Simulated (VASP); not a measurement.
# Li3VO4 (P2_1) in VASP: single point with LDA

Aim: the single point of Li3VO4 with LDA.

All numbers are computed with VASP 6.6.1; they aren't measurements. Logs are shortened: lines on timing, memory, paths and dates and some standing lists are left out, and cuts for length are marked.

### 1 The cell of the first run

The typed cell holds 48 atoms: a = 13.475 Å, b = 8.166 Å, c = 4.815 Å, α = 90.00°, β = 90.00°, γ = 115.98°.

### 2 Single point, LDA

The input, INCAR:

```
PREC = Accurate
ENCUT = 520
EDIFF = 1E-6
ISMEAR = -1
SIGMA = 0.01
LREAL = Auto
LASPH = T
NELM = 100
ALGO = Normal
ISIF = 2
LWAVE = F
LCHARG = F
GGA = CA
NBANDS = 168
```

The input, KPOINTS:

```
regular mesh
0
Gamma
  1 1 2
```

The input, POSCAR:

```
Li3VO4
1.0
   12.3769927700      5.3281041000      0.0000000000
   -6.1884963900      5.3281041000      0.0000000000
    0.0000000000      0.0000000000      4.8145778200
Li V O
18 6 24
Direct
    0.3048163825      0.3623400893      0.0110766858
    0.6381497158      0.0290067560      0.0110766858
    0.9714830491      0.6956734227      0.0110766858
    0.1951836175      0.1376599107      0.5110766858
    0.5285169509      0.8043265773      0.5110766858
    0.8618502842      0.4709932440      0.5110766858
    0.0268369900      0.3061935286      0.5108865479
    0.3601703233      0.9728601953      0.5108865479
    0.6935036566      0.6395268620      0.5108865479
    0.1398296767      0.5271398047      0.0108865479
    0.4731630100      0.1938064714      0.0108865479
    0.8064963434      0.8604731380      0.0108865479
    0.2231223649      0.9460680276      0.0108786326
    0.5564556983      0.6127346943      0.0108786326
    0.8897890316      0.2794013610      0.0108786326
    0.2768776351      0.5539319724      0.5108786326
    0.6102109684      0.2205986390      0.5108786326
    0.9435443017      0.8872653057      0.5108786326
    0.0562547198      0.1127960391      0.0013922244
    0.3895880531      0.7794627058      0.0013922244
    0.7229213865      0.4461293724      0.0013922244
    0.1104119469      0.7205372942      0.5013922244
    0.4437452802      0.3872039609      0.5013922244
    0.7770786135      0.0538706276      0.5013922244
    0.1824624208      0.1379524727      0.1115694572
    0.5157957541      0.8046191394      0.1115694572
    0.8491290875      0.4712858060      0.1115694572
    0.0569767261      0.1140944406      0.6488993752
    0.3903100594      0.7807611073      0.6488993752
    0.7236433927      0.4474277739      0.6488993752
    0.0310755513      0.2895949748      0.1110320705
    0.3644088846      0.9562616415      0.1110320705
    0.6977422179      0.6229283081      0.1110320705
    0.3175375792      0.3620475273      0.6115694572
    0.6508709125      0.0287141940      0.6115694572
    0.9842042459      0.6953808606      0.6115694572
    0.1355911154      0.5437383585      0.6110320705
    0.4689244487      0.2104050252      0.6110320705
    0.8022577821      0.8770716919      0.6110320705
    0.2117283847      0.9233775282      0.6100610066
    0.5450617180      0.5900441949      0.6100610066
    0.8783950513      0.2567108616      0.6100610066
    0.2882716153      0.5766224718      0.1100610066
    0.6216049487      0.2432891384      0.1100610066
    0.9549382820      0.9099558051      0.1100610066
    0.1096899406      0.7192388927      0.1488993752
    0.4430232739      0.3859055594      0.1488993752
    0.7763566073      0.0525722261      0.1488993752
```

Potentials or basis: VASP PAW LDA potentials, release 64 (Li_sv, V_sv, O).

Run with:

```
> cat potpaw_LDA.64/Li_sv/POTCAR potpaw_LDA.64/V_sv/POTCAR potpaw_LDA.64/O/POTCAR > POTCAR
> mpirun -np 1 vasp_std > vasp.out
```

OUTCAR:

```text
PREC = Accurate
   ENCUT = 520
   EDIFF = 1E-6
   ISMEAR = -1
   LREAL = Auto
   LASPH = T
   NELM = 100
   ISIF = 2
   GGA = CA

 ion  position               nearest neighbor table
   1  0.305  0.362  0.011-  47 1.91  25 1.91  43 1.92  34 1.93
   2  0.638  0.029  0.011-  48 1.91  26 1.91  44 1.92  35 1.93
   3  0.971  0.696  0.011-  46 1.91  27 1.91  45 1.92  36 1.93
   4  0.195  0.138  0.511-  28 1.91  34 1.91  40 1.92  25 1.93
   5  0.529  0.804  0.511-  29 1.91  35 1.91  41 1.92  26 1.93
   6  0.862  0.471  0.511-  30 1.91  36 1.91  42 1.92  27 1.93
[... 40 lines left out ...]
  47  0.443  0.386  0.149-  23 1.70  11 1.90   1 1.91  14 1.93
  48  0.776  0.053  0.149-  24 1.70  12 1.90   2 1.91  15 1.93

  Warning from LATTYP: Monoclinic adjustment (A1->A3, A2->A1, A3->A2)!
  Warning from LATTYP: Got some problem with cell dimensions!
  Tried to take original basis but could not verify dimensions!
  LATTYP: Found a simple monoclinic cell.
 ALAT       =     8.1661607178
 B/A-ratio  =     0.5895766672
 C/A-ratio  =     1.5090120502
 COS(beta)  =    -0.1836415889

  Lattice vectors:

 A1 = (  -6.1884963900,   5.3281041000,   0.0000000000)
 A2 = (   0.0000000000,   0.0000000000,  -4.8145778200)
 A3 = (  -6.1884963800, -10.6562082000,   0.0000000000)

Analysis of symmetry for initial positions (statically):
=====================================================================
 Subroutine PRICEL returns following result:

  LATTYP: Found a simple orthorhombic cell.
 ALAT       =     4.8145778200
 B/A-ratio  =     1.1066607082
 C/A-ratio  =     1.2853663639

  Lattice vectors:

 A1 = (   0.0000000000,   0.0000000000,   4.8145778200)
 A2 = (  -0.0000000040,   5.3281041000,   0.0000000000)
 A3 = (  -6.1884963860,   0.0000000000,   0.0000000000)

   3 primitive cells build up your supercell.

 Routine SETGRP: Setting up the symmetry group for a
 simple monoclinic supercell.

 Subroutine GETGRP returns: Found  2 space group operations
 (whereof  1 operations were pure point group operations)
 out of a pool of  4 trial point group operations.

The static configuration has the point symmetry C_1 .
 The point group associated with its full space group is C_2 .

Analysis of symmetry for dynamics (positions and initial velocities):
=====================================================================
 Subroutine PRICEL returns following result:

  LATTYP: Found a simple orthorhombic cell.
 ALAT       =     4.8145778200
 B/A-ratio  =     1.1066607082
 C/A-ratio  =     1.2853663639

  Lattice vectors:

 A1 = (   0.0000000000,   0.0000000000,   4.8145778200)
 A2 = (  -0.0000000040,   5.3281041000,   0.0000000000)
 A3 = (  -6.1884963860,   0.0000000000,   0.0000000000)

   3 primitive cells build up your supercell.

 Routine SETGRP: Setting up the symmetry group for a
 simple monoclinic supercell.

 Subroutine GETGRP returns: Found  2 space group operations
 (whereof  1 operations were pure point group operations)
 out of a pool of  4 trial point group operations.

The dynamic configuration has the point symmetry C_1 .
 The point group associated with its full space group is C_2 .

 Subroutine INISYM returns: Found  2 space group operations
 (whereof  1 operations are pure point group operations),
 and found     3 'primitive' translations

----------------------------------------------------------------------------------------

                                     Primitive cell

  volume of cell :     158.7508

  direct lattice vectors                    reciprocal lattice vectors
     0.000000000  0.000000000  4.814577820     0.000000000  0.000000000  0.207702531
    -0.000000004  5.328104100  0.000000000     0.000000000  0.187684021  0.000000000
    -6.188496386  0.000000000  0.000000000    -0.161590140 -0.000000000  0.000000000

  length of vectors
     4.814577820  5.328104100  6.188496386     0.207702531  0.187684021  0.161590140

  position of ions in fractional coordinates (direct lattice)
     0.011076686  0.667156472  0.752707324
     0.511076686  0.332843528  0.747292676
     0.510886548  0.333030519  0.252519549
     0.010886548  0.666969481  0.247480451
     0.010878633  0.169190393  0.499823298
     0.510878633  0.830809608  0.000176702
[... 8 lines left out ...]
     0.110061007  0.864894087  0.000079241
     0.148899375  0.828928833  0.499859011

  ion indices of the primitive-cell ions
   primitive index   ion index
                 1           1
                 2           4
                 3           7
                 4          10
                 5          14
                 6          16
[... 8 lines left out ...]
                15          43
                16          47

----------------------------------------------------------------------------------------

 KPOINTS: regular mesh

Automatic generation of k-mesh.
 Grid dimensions read from file:
 generate k-points for:    1    1    2

 Generating k-lattice:

  Cartesian coordinates                     Fractional coordinates (reciprocal lattice)
     0.053863380  0.062561340  0.000000000     1.000000000  0.000000000  0.000000000
    -0.053863380  0.125122680  0.000000000     0.000000000  1.000000000  0.000000000
     0.000000000  0.000000000  0.103851266     0.000000000  0.000000000  0.500000000

  Length of vectors
     0.082554134  0.136223892  0.103851266

  Shift w.r.t. Gamma in fractional coordinates (k-lattice)
     0.000000000  0.000000000  0.000000000

 Subroutine IBZKPT returns following result:
 ===========================================

 Found      2 irreducible k-points:

 Following reciprocal coordinates:
            Coordinates               Weight
  0.000000  0.000000  0.000000      1.000000
  0.000000  0.000000  0.500000      1.000000
   k-points           NKPTS =      2   k-points in BZ     NKDIM =      2   number of bands    NBANDS=    168
   number of dos      NEDOS =    301   number of ions     NIONS =     48
   total plane-waves  NPLWV = 230400
   dimension x,y,z NGX =   100 NGY =   64 NGZ =   36
   dimension x,y,z NGXF=   200 NGYF=  128 NGZF=   72
   ions per type =              18   6  24
   NGX,Y,Z   is equivalent  to a cutoff of  12.34, 13.03, 12.43 a.u.
   NGXF,Y,Z  is equivalent  to a cutoff of  24.67, 26.06, 24.86 a.u.
 SYSTEM =  unknown system
   PREC   = accura    normal or accurate (medium, high low for compatibility)
   ISTART =      0    job   : 0-new  1-cont  2-samecut
   ICHARG =      2    charge: 1-file 2-atom 10-const
   ISPIN  =      1    spin polarized calculation?
   LNONCOLLINEAR =      F non collinear calculations
   LSORBIT =      F    spin-orbit coupling
   LASPH  =      T    aspherical Exc in radial PAW
   ENCUT  =  520.0 eV  38.22 Ry    6.18 a.u.  25.05 15.18  8.95*2*pi/ulx,y,z
   NELM   =    100;   NELMIN=  2; NELMDL= -5     # of ELM steps
   EDIFF  = 0.1E-05   stopping-criterion for ELM
   LREAL  =      T    real-space projection
   EDIFFG = 0.1E-04   stopping-criterion for IOM
   NSW    =      0    number of steps for IOM
   IBRION =     -1    ionic relax: 0-MD 1-quasi-New 2-CG
   NFREE  =      0    steps in history (QN), initial steepest desc. (CG)
   ISIF   =      2    stress and relaxation
   ISYM   =      2    0-nonsym 1-usesym 2-fastsym
   POTIM  = 0.5000    time-step for ionic-motion
   TEBEG  =    0.0;   TEEND  =   0.0 temperature during run
   PSTRESS=    0.0 pullay stress
   NELECT =     276.0000    total number of electrons
   NUPDOWN=      -1.0000    fix difference up-down
   EMIN   =  10.00;   EMAX   =-10.00  energy-range for DOS
   EFERMI =   0.00;   METHOD = LEGACY
   ISMEAR =    -1;   SIGMA  =   0.01  broadening in eV -4-tet -1-fermi 0-gaus
   EFERMI_NEDOS =   21; number of points for ismear=-14 and -15
   IALGO  =     38    algorithm
   IMIX   =      4    mixing-type and parameters
     AMIX     =   0.40;   BMIX     =  1.00
     AMIX_MAG =   1.60;   BMIX_MAG =  1.00
  volume/ion in A,a.u.               =       9.92        66.96
  Fermi-wavevector in a.u.,A,eV,Ry     =   1.364893  2.579275 25.346758  1.862934
  Thomas-Fermi vector in A             =   2.491169
   LORBIT       =      0    0 simple, 1 ext, 2 COOP (PROOUT), +10 PAW based schemes
   GGA     = CA    functional components
   LHFCALC =     F    Hartree Fock is set to
   AEXX    =    0.0000 exact exchange contribution
   IVDW    =     0    specifies the selected vdW correction
   LEPSILON=     F    determine dielectric tensor
   LRPA    =     F    only Hartree local field effects (RPA)
 non-spin polarized calculation
  energy-cutoff  :      520.00
  volume of cell :      476.25
 maximum number of plane-waves:     12810
   NGX = 51   NGY = 31   NGZ = 17

 number of electron     275.9999913 magnetization

 Free energy of the ion-electron system (eV)
  ---------------------------------------------------
  ext. energy  EPLUGINS =         0.00000000
  ---------------------------------------------------
  free energy    TOTEN  =      -349.97467305 eV

  energy without entropy =     -349.97467305  energy(sigma->0) =     -349.97467305

 E-fermi :   1.1580     XC(G=0): -10.5017

 val. band max:        0.7232988655   @ k =   0.0000   0.0000   0.5000
 cond. band min:       4.9140666128   @ k =   0.0000   0.0000   0.5000
 fundamental gap:      4.1907677473
 Fermi energy:         1.1580255078

 k-point     1 :       0.0000    0.0000    0.0000
  band No.  band energies     occupation
      1     -61.5323      2.00000
      2     -61.5322      2.00000
      3     -61.5322      2.00000
      4     -61.5322      2.00000
      5     -61.5322      2.00000
      6     -61.5321      2.00000
[... 142 lines left out ...]
    149       5.1406      0.00000
    150       5.1420      0.00000

 k-point     2 :       0.0000    0.0000    0.5000
  band No.  band energies     occupation
      1     -61.5322      2.00000
      2     -61.5322      2.00000
      3     -61.5322      2.00000
      4     -61.5322      2.00000
      5     -61.5322      2.00000
      6     -61.5322      2.00000
[... 142 lines left out ...]
    149       5.0293      0.00000
    150       5.0293      0.00000
 [bands above 150 left out]

------------------------ aborting loop because EDIFF is reached ----------------------------------------

  FORCE on cell =-STRESS in cart. coord.  units (eV):
  Direction    XX          YY          ZZ          XY          YZ          ZX
  --------------------------------------------------------------------------------------
  -------------------------------------------------------------------------------------
  Total        2.9183829      2.7766977      4.1812671      0.0329932      0.0000000      0.0000000
  in kB        9.8178308      9.3411828     14.0663423      0.1109935      0.0000000      0.0000000
  external PRESSURE =      11.0751186 kB  Pullay stress =       0.0000000 kB

 VOLUME and BASIS-vectors are now :
 -----------------------------------------------------------------------------
  energy-cutoff  :      520.00
  volume of cell :      476.25
      direct lattice vectors                 reciprocal lattice vectors
    12.376992770  5.328104100  0.000000000     0.053863380  0.062561340  0.000000000
    -6.188496390  5.328104100  0.000000000    -0.053863380  0.125122680  0.000000000
     0.000000000  0.000000000  4.814577820     0.000000000  0.000000000  0.207702531

 POSITION                                       TOTAL-FORCE (eV/Angst)
 -----------------------------------------------------------------------------------
      1.53037      3.55468      0.05333        -0.001359     -0.003879     -0.000498
      7.71887      3.55468      0.05333        -0.001359     -0.003879     -0.000498
      7.71887      8.88278      0.05333        -0.001359     -0.003879     -0.000498
      1.56388      1.77342      2.46062         0.001359      0.003879     -0.000498
      1.56388      7.10153      2.46062         0.001359      0.003879     -0.000498
      7.75237      7.10153      2.46062         0.001359      0.003879     -0.000498
[... 40 lines left out ...]
      3.09512      4.41662      0.71689         0.000397      0.000807     -0.255283
      9.28362      4.41662      0.71689         0.000397      0.000807     -0.255283
 -----------------------------------------------------------------------------------
    total drift:                               -0.000030     -0.000002      0.002817

  FREE ENERGIE OF THE ION-ELECTRON SYSTEM (eV)
  ---------------------------------------------------
  free  energy   TOTEN  =      -349.9746730456 eV

  energy  without entropy=     -349.9746730456  energy(sigma->0) =     -349.97467305
```

It took 4.8 min on 1 thread of Intel Xeon Platinum 8488C (Sapphire Rapids), shared host; peak memory 0.45 GiB.

What came out:

```yaml
Free_energy: -349.9747 eV
Largest_force: 0.255 eV/Å
Band_gap_on_the_k_mesh: 4.19 eV
```

Forces on the atoms (eV/Å):
```
Li  -0.001 -0.004  0.000
Li  -0.001 -0.004  0.000
Li  -0.001 -0.004  0.000
Li   0.001  0.004  0.000
Li   0.001  0.004  0.000
Li   0.001  0.004  0.000
Li  -0.001  0.004 -0.001
Li  -0.001  0.004 -0.001
Li  -0.001  0.004 -0.001
Li   0.001 -0.004 -0.001
Li   0.001 -0.004 -0.001
Li   0.001 -0.004 -0.001
Li   0.001  0.006 -0.001
Li   0.001  0.006 -0.001
Li   0.001  0.006 -0.001
Li  -0.001 -0.006 -0.001
Li  -0.001 -0.006 -0.001
Li  -0.001 -0.006 -0.001
V    0.002  0.006  0.037
V    0.002  0.006  0.037
V    0.002  0.006  0.037
V   -0.002 -0.006  0.037
V   -0.002 -0.006  0.037
V   -0.002 -0.006  0.037
O    0.193  0.110  0.074
O    0.193  0.110  0.074
O    0.193  0.110  0.074
O    0.000 -0.001 -0.255
O    0.000 -0.001 -0.255
O    0.000 -0.001 -0.255
O   -0.203  0.113  0.072
O   -0.203  0.113  0.072
O   -0.203  0.113  0.072
O   -0.193 -0.110  0.074
O   -0.193 -0.110  0.074
O   -0.193 -0.110  0.074
O    0.203 -0.113  0.072
O    0.203 -0.113  0.072
O    0.203 -0.113  0.072
O    0.001  0.233  0.074
O    0.001  0.233  0.074
O    0.001  0.233  0.074
O   -0.001 -0.233  0.074
O   -0.001 -0.233  0.074
O   -0.001 -0.233  0.074
O    0.000  0.001 -0.255
O    0.000  0.001 -0.255
O    0.000  0.001 -0.255
```

Levels at points of the mesh, in eV from the valence-band top:
```
           k point  band 135  band 136  band 137  band 138  band 139  band 140  band 141  band 142
(0.00, 0.00, 0.00)     -0.17     -0.10     -0.10     -0.10      4.21      4.21      4.25      4.25
(0.00, 0.00, 0.50)     -0.09     -0.09      0.00      0.00      4.19      4.19      4.19      4.19
```

Caveat: the k points lie up to 0.78 Å⁻¹ apart; the cutoff is under 1.25 times the usual one of these potentials, so pressure, stress and relaxed cells hold a basis-set (Pulay) error; an odd mesh through Γ misses points on the zone boundary, where band edges can lie.
